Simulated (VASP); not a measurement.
Input of a VASP 6.6.1 run:

File INCAR:

```
PREC = Accurate
ENCUT = 520
EDIFF = 1E-6
ISMEAR = 0
SIGMA = 0.1
LREAL = F
LASPH = T
NELM = 150
ALGO = Normal
ISIF = 2
LWAVE = F
LCHARG = F
ISPIN = 2
MAGMOM = 0 -0.42
LORBIT = 11
LMAXMIX = 4
GGA = PE
NBANDS = 16
```

File KPOINTS:

```
regular mesh
0
Gamma
  22 22 22
```

File POSCAR:

```
BeCo
1.0
    2.5926636722      0.0000000000      0.0000000000
    0.0000000000      2.5926636722      0.0000000000
    0.0000000000      0.0000000000      2.5926636722
Be Co
1 1
Direct
    0.0000000000      0.0000000000      0.0000000000
    0.5000000000      0.5000000000      0.5000000000
```

Potentials or basis: VASP PAW PBE potentials, release 64 (Be, Co).

Run with:

```bash
$ cat potpaw_PBE.64/Be/POTCAR potpaw_PBE.64/Co/POTCAR > POTCAR
$ mpirun -np 1 vasp_std > vasp.out
```

Task: What does it give for the band gap on the k mesh?

Result: None (metal or under the smearing width).

Task: Estimate the pressure.

Result: -0.1 GPa.

The PBE single point behind this (2 atoms in its input) took 97 s of wall time on one MPI rank of Intel Xeon Platinum 8488C (Sapphire Rapids). The host was shared with other jobs.
